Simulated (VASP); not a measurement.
# NaF (Villiaumite): NMR shieldings, part 3 of 3

Aim: NMR shielding tensors and field gradients of NaF (Villiaumite). The cell is of the rock-salt type, one of the forms listed for this formula. The start is a cell from a database of measured crystal structures.

VASP 6.6.1, plane waves and PAW; the level of theory is named at each step.

So far. Step 2 (Ground state): The cell has a gap of 6.28 eV on this mesh.

## (4) Another functional

This step: chemical shifts by linear response (GIPAW), PBEsol; plane waves and PAW (Na_pv, F) (VASP 6.6.1).

The functional is changed, to see how much the shieldings depend on it.

Contents of INCAR:

```
SYSTEM = NaF
PREC = Accurate
ENCUT = 560
EDIFF = 1E-09
NELM = 100
ISMEAR = 0
SIGMA = 0.01
LREAL = .FALSE.
ALGO = Normal
GGA = PS
NBANDS = 13
LWAVE = .FALSE.
LCHARG = .FALSE.
KPAR = 4
LCHIMAG = .TRUE.
LEFG = .TRUE.
DQ = 0.001
ICHIBARE = 1
LNMR_SYM_RED = .TRUE.
```

Contents of POSCAR:

```
NaF
1.0
    0.0000000000      2.3200000000      2.3200000000
    2.3200000000      0.0000000000      2.3200000000
    2.3200000000      2.3200000000      0.0000000000
Na F
1 1
Direct
    0.0000000000      0.0000000000      0.0000000000
    0.5000000000      0.5000000000      0.5000000000
```

Contents of KPOINTS:

```
Automatic mesh
0
Gamma
8 8 8
0 0 0
```

The projector-augmented-wave data sets are Na_pv and F (PBE family, release 64).

On the command line:

```sh
> mpirun -np 4 vasp_std
```

Log:

```text
[banner, memory and clock lines left out]
running    4 mpi-ranks, on    1 nodes
 distrk:  each k-point on    1 cores,    4 groups
 distr:  one band on    1 cores,    1 groups

 POSCAR found type information on POSCAR NaF
 POSCAR found :  2 types and       2 ions
|                                                                             |
|               ----> ADVICE to this user running VASP <----                  |
|                                                                             |
|     You enforced a specific xc type in the INCAR file but a different       |
|     [... a line on the potential file left out ...]
|     I HOPE YOU KNOW WHAT YOU ARE DOING!                                     |
|                                                                             |

 LDA part: xc-table for (Slater+PW92), standard interpolation
 POSCAR, INCAR and KPOINTS ok, starting setup
 FFT: planning ... GRIDC
 FFT: planning ... GRID_SOFT
 FFT: planning ... GRID
 WAVECAR not read
 entering main loop
       N       E                     dE             d eps       ncg     rms          rms(c)
DAV:   1     0.111422570348E+03    0.11142E+03   -0.82855E+03   762   0.138E+03
DAV:   2    -0.346740419773E+01   -0.11489E+03   -0.10521E+03   794   0.358E+02
DAV:   3    -0.948425746794E+01   -0.60169E+01   -0.59939E+01   914   0.777E+01
DAV:   4    -0.953924753751E+01   -0.54990E-01   -0.54985E-01   829   0.771E+00
DAV:   5    -0.953982036847E+01   -0.57283E-03   -0.57283E-03   944   0.796E-01    0.491E+00
DAV:   6    -0.878463274802E+01    0.75519E+00   -0.27729E+00   889   0.156E+01    0.182E+00
DAV:   7    -0.877015332278E+01    0.14479E-01   -0.33706E-02   774   0.226E+00    0.103E+00
DAV:   8    -0.876901349354E+01    0.11398E-02   -0.26160E-02   799   0.372E+00    0.152E-01
DAV:   9    -0.876957944267E+01   -0.56595E-03   -0.49713E-03   859   0.710E-01    0.126E-01
DAV:  10    -0.876940460844E+01    0.17483E-03   -0.12174E-03   809   0.446E-01    0.139E-02
DAV:  11    -0.876940687838E+01   -0.22699E-05   -0.48512E-05   839   0.161E-01    0.704E-03
DAV:  12    -0.876940718445E+01   -0.30606E-06   -0.69233E-06   907   0.381E-02    0.313E-03
DAV:  13    -0.876940719741E+01   -0.12968E-07   -0.11593E-06   824   0.109E-02    0.189E-03
DAV:  14    -0.876940713955E+01    0.57865E-07   -0.31114E-07   819   0.918E-03    0.681E-05
DAV:  15    -0.876940714427E+01   -0.47182E-08   -0.17327E-08   849   0.114E-03    0.876E-05
DAV:  16    -0.876940714359E+01    0.67530E-09   -0.37324E-10   492   0.245E-04
ion   1
     0.0000000     0.0000000     0.0000000    -0.0000000     0.0000000     0.0000000
     0.0000330     0.0000000     0.0000000    -0.0000000     0.0000000     0.0000000
     0.0000455     0.0000000     0.0000000    -0.0000000     0.0000000     0.0000000
     0.0000627     0.0000000     0.0000000    -0.0000000     0.0000000     0.0000000
     0.0000863     0.0000000     0.0000000    -0.0000000     0.0000000     0.0000000

     0.0000000     0.0000000     0.0000000    -0.0000000     0.0000000     0.0000000
     0.0000330     0.0000000     0.0000000    -0.0000000     0.0000000     0.0000000
     0.0000455     0.0000000     0.0000000    -0.0000000     0.0000000     0.0000000
     0.0000627     0.0000000     0.0000000    -0.0000000     0.0000000     0.0000000
     0.0000863     0.0000000     0.0000000    -0.0000000     0.0000000     0.0000000

ion   2
     0.0000000     0.0000000    -0.0000000    -0.0000000    -0.0000000    -0.0000000
     0.0000310     0.0000000    -0.0000000    -0.0000000    -0.0000000    -0.0000000
     0.0000427     0.0000000    -0.0000000    -0.0000000    -0.0000000    -0.0000000
     0.0000588     0.0000000    -0.0000000    -0.0000000    -0.0000000    -0.0000000
     0.0000810     0.0000000    -0.0000000    -0.0000000    -0.0000000    -0.0000000

     0.0000000     0.0000000    -0.0000000    -0.0000000    -0.0000000    -0.0000000
     0.0000310     0.0000000    -0.0000000    -0.0000000    -0.0000000    -0.0000000
     0.0000427     0.0000000    -0.0000000    -0.0000000    -0.0000000    -0.0000000
     0.0000588     0.0000000    -0.0000000    -0.0000000    -0.0000000    -0.0000000
     0.0000810     0.0000000    -0.0000000    -0.0000000    -0.0000000    -0.0000000

   1 F= -.87694071E+01 E0= -.87694071E+01  d E =-.911317E-23
DAV:   1    -0.185204609610E+03   -0.18520E+03    0.00000E+00     0   0.000E+00
DAV:   2    -0.185204609610E+03    0.00000E+00    0.00000E+00     0   0.000E+00
BDIR= 1  IDIR= 2  IQ= -1
DAV:   1    -0.370407036573E+03   -0.37041E+03   -0.11286E-02   894   0.897E-01
DAV:   2    -0.370407076414E+03   -0.39841E-04   -0.39841E-04   834   0.175E-01
DAV:   3    -0.370407076619E+03   -0.20488E-06   -0.20486E-06   909   0.148E-02
DAV:   4    -0.370407076622E+03   -0.27318E-08   -0.27381E-08   829   0.170E-03
DAV:   5    -0.370407076622E+03   -0.10027E-09   -0.52419E-10   738   0.205E-04
       N       E                     dE             d eps       ncg     rms
RMM:   1    -0.379851303117E+02   -0.37985E+02   -0.20695E+02  1359   0.860E+01
RMM:   2    -0.388452463601E+02   -0.86012E+00   -0.33595E+00  1453   0.141E+01
RMM:   3    -0.389146041491E+02   -0.69358E-01   -0.35327E-01  1515   0.471E+00
RMM:   4    -0.389188399947E+02   -0.42358E-02   -0.13509E-02  1550   0.826E-01
RMM:   5    -0.389190987757E+02   -0.25878E-03   -0.66843E-04  1503   0.144E-01
RMM:   6    -0.389191201684E+02   -0.21393E-04   -0.66074E-05  1530   0.423E-02
RMM:   7    -0.389191225948E+02   -0.24264E-05   -0.53215E-06  1486   0.931E-03
RMM:   8    -0.389191228458E+02   -0.25096E-06   -0.70795E-07  1453   0.278E-03
RMM:   9    -0.389191228738E+02   -0.27983E-07   -0.67414E-08  1266   0.731E-04
RMM:  10    -0.389191228774E+02   -0.35740E-08   -0.97174E-09  1091   0.232E-04
RMM:  11    -0.389191228777E+02   -0.32039E-09   -0.78159E-10   956   0.836E-05
BDIR= 1  IDIR= 2  IQ=  0
DAV:   1    -0.370409234249E+03   -0.37041E+03   -0.39975E-11   407   0.697E-05
DAV:   2    -0.370409234249E+03   -0.59970E-10   -0.44469E-12   427   0.219E-05
       N       E                     dE             d eps       ncg     rms
RMM:   1    -0.379925282261E+02   -0.37993E+02   -0.20688E+02  1358   0.860E+01
RMM:   2    -0.388534912941E+02   -0.86096E+00   -0.33603E+00  1445   0.141E+01
RMM:   3    -0.389234597269E+02   -0.69968E-01   -0.35684E-01  1517   0.474E+00
RMM:   4    -0.389277933744E+02   -0.43336E-02   -0.13684E-02  1532   0.823E-01
RMM:   5    -0.389280570331E+02   -0.26366E-03   -0.67692E-04  1474   0.143E-01
RMM:   6    -0.389280795341E+02   -0.22501E-04   -0.69766E-05  1496   0.425E-02
RMM:   7    -0.389280820676E+02   -0.25334E-05   -0.54280E-06  1456   0.932E-03
[...]
N       E                     dE             d eps       ncg     rms
RMM:   1    -0.394263552412E+02   -0.39426E+02   -0.19760E+02  1390   0.875E+01
RMM:   2    -0.404645289083E+02   -0.10382E+01   -0.43695E+00  1485   0.144E+01
RMM:   3    -0.405510131752E+02   -0.86484E-01   -0.40467E-01  1551   0.522E+00
RMM:   4    -0.405561634144E+02   -0.51502E-02   -0.20533E-02  1606   0.112E+00
RMM:   5    -0.405565117923E+02   -0.34838E-03   -0.81243E-04  1556   0.181E-01
RMM:   6    -0.405565391788E+02   -0.27386E-04   -0.84466E-05  1564   0.451E-02
RMM:   7    -0.405565426908E+02   -0.35120E-05   -0.78398E-06  1558   0.113E-02
RMM:   8    -0.405565430589E+02   -0.36808E-06   -0.10314E-06  1542   0.322E-03
RMM:   9    -0.405565431097E+02   -0.50777E-07   -0.11362E-07  1357   0.926E-04
RMM:  10    -0.405565431154E+02   -0.57686E-08   -0.15741E-08  1208   0.304E-04
RMM:  11    -0.405565431163E+02   -0.82572E-09   -0.18454E-09  1061   0.110E-04
BDIR= 3  IDIR= 1  IQ=  0
DAV:   1    -0.370409234249E+03   -0.37041E+03   -0.39933E-11   407   0.697E-05
DAV:   2    -0.370409234249E+03    0.22169E-10   -0.43905E-12   427   0.219E-05
       N       E                     dE             d eps       ncg     rms
RMM:   1    -0.394290215312E+02   -0.39429E+02   -0.19773E+02  1388   0.875E+01
RMM:   2    -0.404679325447E+02   -0.10389E+01   -0.43738E+00  1476   0.144E+01
RMM:   3    -0.405544371927E+02   -0.86505E-01   -0.40476E-01  1540   0.521E+00
RMM:   4    -0.405595563265E+02   -0.51191E-02   -0.20271E-02  1574   0.111E+00
RMM:   5    -0.405599207132E+02   -0.36439E-03   -0.84689E-04  1537   0.181E-01
RMM:   6    -0.405599508466E+02   -0.30133E-04   -0.96654E-05  1528   0.456E-02
RMM:   7    -0.405599544787E+02   -0.36321E-05   -0.78661E-06  1517   0.114E-02
RMM:   8    -0.405599548469E+02   -0.36816E-06   -0.10301E-06  1464   0.320E-03
RMM:   9    -0.405599548976E+02   -0.50730E-07   -0.11370E-07  1297   0.926E-04
RMM:  10    -0.405599549033E+02   -0.57501E-08   -0.15680E-08  1146   0.302E-04
RMM:  11    -0.405599549042E+02   -0.82144E-09   -0.18367E-09  1002   0.109E-04
BDIR= 3  IDIR= 1  IQ=  1
DAV:   1    -0.370409679863E+03   -0.37041E+03   -0.11311E-02   889   0.891E-01
DAV:   2    -0.370409723052E+03   -0.43190E-04   -0.43190E-04   824   0.175E-01
DAV:   3    -0.370409723287E+03   -0.23476E-06   -0.23474E-06   894   0.148E-02
DAV:   4    -0.370409723291E+03   -0.33684E-08   -0.34000E-08   839   0.173E-03
DAV:   5    -0.370409723291E+03   -0.13233E-09   -0.67267E-10   757   0.221E-04
       N       E                     dE             d eps       ncg     rms
RMM:   1    -0.394316912959E+02   -0.39432E+02   -0.19774E+02  1388   0.875E+01
RMM:   2    -0.404709293793E+02   -0.10392E+01   -0.43758E+00  1485   0.144E+01
RMM:   3    -0.405575703432E+02   -0.86641E-01   -0.40462E-01  1556   0.521E+00
RMM:   4    -0.405626868646E+02   -0.51165E-02   -0.20279E-02  1613   0.111E+00
RMM:   5    -0.405630510556E+02   -0.36419E-03   -0.84936E-04  1560   0.182E-01
RMM:   6    -0.405630811917E+02   -0.30136E-04   -0.96476E-05  1572   0.457E-02
RMM:   7    -0.405630848264E+02   -0.36347E-05   -0.78908E-06  1563   0.114E-02
RMM:   8    -0.405630851955E+02   -0.36911E-06   -0.10315E-06  1542   0.321E-03
RMM:   9    -0.405630852463E+02   -0.50824E-07   -0.11406E-07  1358   0.932E-04
RMM:  10    -0.405630852521E+02   -0.57565E-08   -0.15675E-08  1196   0.304E-04
RMM:  11    -0.405630852529E+02   -0.82095E-09   -0.18373E-09  1063   0.110E-04
BDIR= 3  IDIR= 2  IQ= -1
DAV:   1    -0.370407036573E+03   -0.37041E+03   -0.11286E-02   894   0.897E-01
DAV:   2    -0.370407076414E+03   -0.39841E-04   -0.39841E-04   834   0.175E-01
DAV:   3    -0.370407076619E+03   -0.20488E-06   -0.20486E-06   909   0.148E-02
DAV:   4    -0.370407076622E+03   -0.27263E-08   -0.27381E-08   829   0.170E-03
DAV:   5    -0.370407076622E+03   -0.60822E-10   -0.52411E-10   738   0.205E-04
       N       E                     dE             d eps       ncg     rms
RMM:   1    -0.398115537184E+02   -0.39812E+02   -0.22521E+02  1365   0.874E+01
RMM:   2    -0.408562361055E+02   -0.10447E+01   -0.44118E+00  1454   0.147E+01
RMM:   3    -0.409438661028E+02   -0.87630E-01   -0.44488E-01  1523   0.535E+00
RMM:   4    -0.409486928467E+02   -0.48267E-02   -0.18269E-02  1580   0.991E-01
RMM:   5    -0.409490159146E+02   -0.32307E-03   -0.84750E-04  1503   0.176E-01
RMM:   6    -0.409490431295E+02   -0.27215E-04   -0.90575E-05  1540   0.485E-02
RMM:   7    -0.409490463832E+02   -0.32537E-05   -0.71821E-06  1523   0.115E-02
RMM:   8    -0.409490466994E+02   -0.31617E-06   -0.86187E-07  1488   0.315E-03
RMM:   9    -0.409490467420E+02   -0.42590E-07   -0.97319E-08  1304   0.867E-04
RMM:  10    -0.409490467469E+02   -0.48525E-08   -0.12834E-08  1167   0.278E-04
RMM:  11    -0.409490467475E+02   -0.68149E-09   -0.15617E-09  1016   0.982E-05
BDIR= 3  IDIR= 2  IQ=  0
DAV:   1    -0.370409234249E+03   -0.37041E+03   -0.39944E-11   407   0.697E-05
DAV:   2    -0.370409234249E+03   -0.21942E-10   -0.42551E-12   427   0.219E-05
       N       E                     dE             d eps       ncg     rms
RMM:   1    -0.398033525026E+02   -0.39803E+02   -0.22522E+02  1364   0.874E+01
RMM:   2    -0.408465054060E+02   -0.10432E+01   -0.44017E+00  1442   0.147E+01
RMM:   3    -0.409338599466E+02   -0.87355E-01   -0.44434E-01  1512   0.535E+00
RMM:   4    -0.409386836689E+02   -0.48237E-02   -0.18251E-02  1539   0.992E-01
RMM:   5    -0.409390065097E+02   -0.32284E-03   -0.84390E-04  1481   0.176E-01
RMM:   6    -0.409390337127E+02   -0.27203E-04   -0.90690E-05  1504   0.486E-02
RMM:   7    -0.409390369600E+02   -0.32474E-05   -0.71483E-06  1483   0.114E-02
RMM:   8    -0.409390372752E+02   -0.31518E-06   -0.86011E-07  1415   0.314E-03
RMM:   9    -0.409390373178E+02   -0.42577E-07   -0.97456E-08  1252   0.882E-04
RMM:  10    -0.409390373226E+02   -0.48635E-08   -0.12865E-08  1120   0.278E-04
RMM:  11    -0.409390373233E+02   -0.68275E-09   -0.15636E-09   962   0.979E-05
BDIR= 3  IDIR= 2  IQ=  1
DAV:   1    -0.370411384107E+03   -0.37041E+03   -0.11286E-02   904   0.897E-01
DAV:   2    -0.370411423906E+03   -0.39799E-04   -0.39799E-04   819   0.175E-01
DAV:   3    -0.370411424115E+03   -0.20855E-06   -0.20859E-06   919   0.150E-02
DAV:   4    -0.370411424118E+03   -0.28284E-08   -0.28735E-08   839   0.173E-03
DAV:   5    -0.370411424118E+03   -0.56559E-10   -0.58010E-10   752   0.211E-04
       N       E                     dE             d eps       ncg     rms
RMM:   1    -0.397951658488E+02   -0.39795E+02   -0.22512E+02  1366   0.874E+01
RMM:   2    -0.408363653533E+02   -0.10412E+01   -0.43893E+00  1454   0.147E+01
RMM:   3    -0.409235579761E+02   -0.87193E-01   -0.44356E-01  1514   0.535E+00
RMM:   4    -0.409284093348E+02   -0.48514E-02   -0.18504E-02  1573   0.998E-01
RMM:   5    -0.409287158797E+02   -0.30654E-03   -0.80769E-04  1498   0.175E-01
RMM:   6    -0.409287402911E+02   -0.24411E-04   -0.78231E-05  1533   0.478E-02
RMM:   7    -0.409287434169E+02   -0.31258E-05   -0.71284E-06  1513   0.115E-02
RMM:   8    -0.409287437325E+02   -0.31556E-06   -0.86176E-07  1493   0.315E-03
RMM:   9    -0.409287437751E+02   -0.42630E-07   -0.97512E-08  1306   0.878E-04
RMM:  10    -0.409287437800E+02   -0.48886E-08   -0.12946E-08  1176   0.280E-04
RMM:  11    -0.409287437807E+02   -0.68778E-09   -0.15743E-09  1010   0.990E-05
       N       E                     dE             d eps       ncg     rms
RLQ:   1    -0.117267155654E+01   -0.11727E+01   -0.52238E+01   944   0.892E+01
RLQ:   2    -0.119092564012E+01   -0.18254E-01   -0.63332E-02  1176   0.112E+00
RLQ:   3    -0.119241010454E+01   -0.14845E-02   -0.23991E-03  1203   0.261E-01
RLQ:   4    -0.119251682935E+01   -0.10672E-03   -0.32162E-04  1209   0.468E-02
RLQ:   5    -0.119252625690E+01   -0.94276E-05   -0.10417E-05  1180   0.104E-02
RLQ:   6    -0.119252680337E+01   -0.54646E-06   -0.17518E-06   988   0.265E-03
RLQ:   7    -0.119252686709E+01   -0.63723E-07   -0.74415E-08   830   0.673E-04
RLQ:   8    -0.119252687084E+01   -0.37527E-08   -0.11536E-08   676   0.195E-04
RLQ:   9    -0.119252687129E+01   -0.45119E-09   -0.65628E-10   599   0.744E-05
```

The job ended after 3.7 min (4 MPI ranks of AMD EPYC 7R43, shared host; peak memory 0.64 GiB; 14 min of CPU time).

OUTCAR, selected parts (step 4):

```text
The static configuration has the point symmetry O_h .

 Found     29 irreducible k-points:

   NELECT =      14.0000    total number of electrons

  Total       -0.0516508     -0.0516508     -0.0516508      0.0000000      0.0000000      0.0000000
  in kB       -3.3135515     -3.3135515     -3.3135515      0.0000000      0.0000000      0.0000000
  external PRESSURE =      -3.3135515 kB  Pullay stress =       0.0000000 kB

 POSITION                                       TOTAL-FORCE (eV/Angst)
 -----------------------------------------------------------------------------------
      0.00000      0.00000      0.00000         0.000000     -0.000000     -0.000000
      2.32000      2.32000      2.32000        -0.000000      0.000000      0.000000
 -----------------------------------------------------------------------------------
    total drift:                                0.000000      0.000000      0.000000

  ORBITAL MAGNETIC SUSCEPTIBILITY, excluding core contribution
 -------------------------------------------------------------
  Approximate magnetic susceptibility, pGv (10^-6 cm^3/mole)
     1        -10.189601         -0.000000          0.000000
     2          0.000000        -10.189601          0.000000
     3          0.000000          0.000000        -10.189601
 -------------------------------------------------------------
  Approximate magnetic susceptibility, vGv (10^-6 cm^3/mole)
     1        -10.887373          0.000000         -0.000000
     2          0.000000        -10.887373          0.000000
     3          0.000000          0.000000        -10.887373

  BDIR labels direction of applied magnetic field (i.e. B0)
  For BDIR==1, B0 along x-axis, etc.
  Induced field listed along cartesian directions for each BDIR
 ------------------------------------------------------------------------------------------
                 EXCLUDING G=0 CONTRIBUTION              INCLUDING G=0 CONTRIBUTION
 ------------------------------------------------------------------------------------------
  ion  BDIR            X           Y           Z                X           Y           Z
          (   iso_shield        span        skew ) (   iso_shield        span        skew )
 ------------------------------------------------------------------------------------------
    1     1     535.0238      0.0000      0.0000         541.4180      0.0000      0.0000
          2      -0.0000    535.0238     -0.0000          -0.0000    541.4180     -0.0000
          3       0.0000      0.0000    535.0238           0.0000      0.0000    541.4180
          (     535.0238      0.0000      0.0000 ) (     541.4180      0.0000      0.0000 )

    2     1     381.0964      0.0000      0.0000         387.4905      0.0000      0.0000
          2      -0.0000    381.0964      0.0000          -0.0000    387.4905      0.0000
          3      -0.0000      0.0000    381.0964          -0.0000     -0.0000    387.4905
          (     381.0964      0.0000      0.0000 ) (     387.4905      0.0000      0.0000 )
 ------------------------------------------------------------------------------------------

[... 10 parts as in an earlier step ...]

[... 1 further part left out ...]
```

The PAW data sets were made with PBE, which is usual practice but a small mismatch for other functionals.

Numbers from this step:

| Property | Result |
| --- | --- |
| free energy (TOTEN) | -8.769 eV |
| Fermi energy | -2.128 eV |
| pressure | -0.3314 GPa |
| gap on the k-mesh | 6.141 eV |
| least direct gap on the k-mesh | 6.141 eV |

Valence and core; the G = 0 term is that of a spherical sample. NMR shielding, by row:

| atom | isotropic shielding (ppm) | span (ppm) | skew | isotropic shielding without the G = 0 term (ppm) |
| --- | --- | --- | --- | --- |
| Na1 | 541.4 | 0 | - | 535 |
| F2 | 387.5 | 0 | - | 381.1 |

Electric field gradients, by row:

| atom | Vxx (V/Å²) | Vyy (V/Å²) | Vzz (V/Å²) | asymmetry |
| --- | --- | --- | --- | --- |
| Na1 | 0.002 | 0.002 | -0.004 | - |
| F2 | -0.002 | -0.002 | 0.003 | - |

Against the first run the largest change is -4.2 ppm, on F2.

## (5) Summary

This step: chemical shifts by linear response (GIPAW), PBE, PBEsol; plane waves and PAW (VASP 6.6.1).

No new run; the numbers come from the runs before.

Isotropic shieldings. Cost is wall time times ranks on a shared host. Shieldings by setting:

| run | ENCUT (eV) | k mesh | Na1 a (ppm) | F2 b (ppm) | cost (core minutes) |
| --- | --- | --- | --- | --- | --- |
| first run | 560 | 8x8x8 | 544.2 | 391.6 | 16.94 |
| another functional | 560 | 8x8x8 | 541.4 | 387.5 | 14.94 |

## (6) Outcome

- Na, isotropic shielding: 544.2 ppm
- F, isotropic shielding: 391.6 ppm

What this shows: At PBE the isotropic shieldings are Na 544.2 ppm; F 391.6 ppm. In the first run all tensors are isotropic to 0.5 ppm, as the cubic site symmetry asks. In the undistorted cell the field gradients vanish by symmetry; what its table shows is numerical noise. Against the first shielding run, the one with another functional moves the shieldings by at most 4.2 ppm. Shifts were not obtained, since a shift is the shielding of a reference compound, computed alike, less these values. The G = 0 term is the part set by the sample's shape, taken here for a sphere. No finer mesh was run. The cell is of the rock-salt type, one of the forms listed for this formula.

[Lines on the potential files, build, host, timing and source positions are cut from VASP's logs without a mark.]

[Logs are printed without paths, hosts, clocks, repeated set-up lines and the standing remarks that a program may print on its own settings, such as how far it seeks lower states.]

[Hosts, paths, dates, database ids (printed as entryN), source tags and the programs' standing remarks are cut or masked in the printed files.]
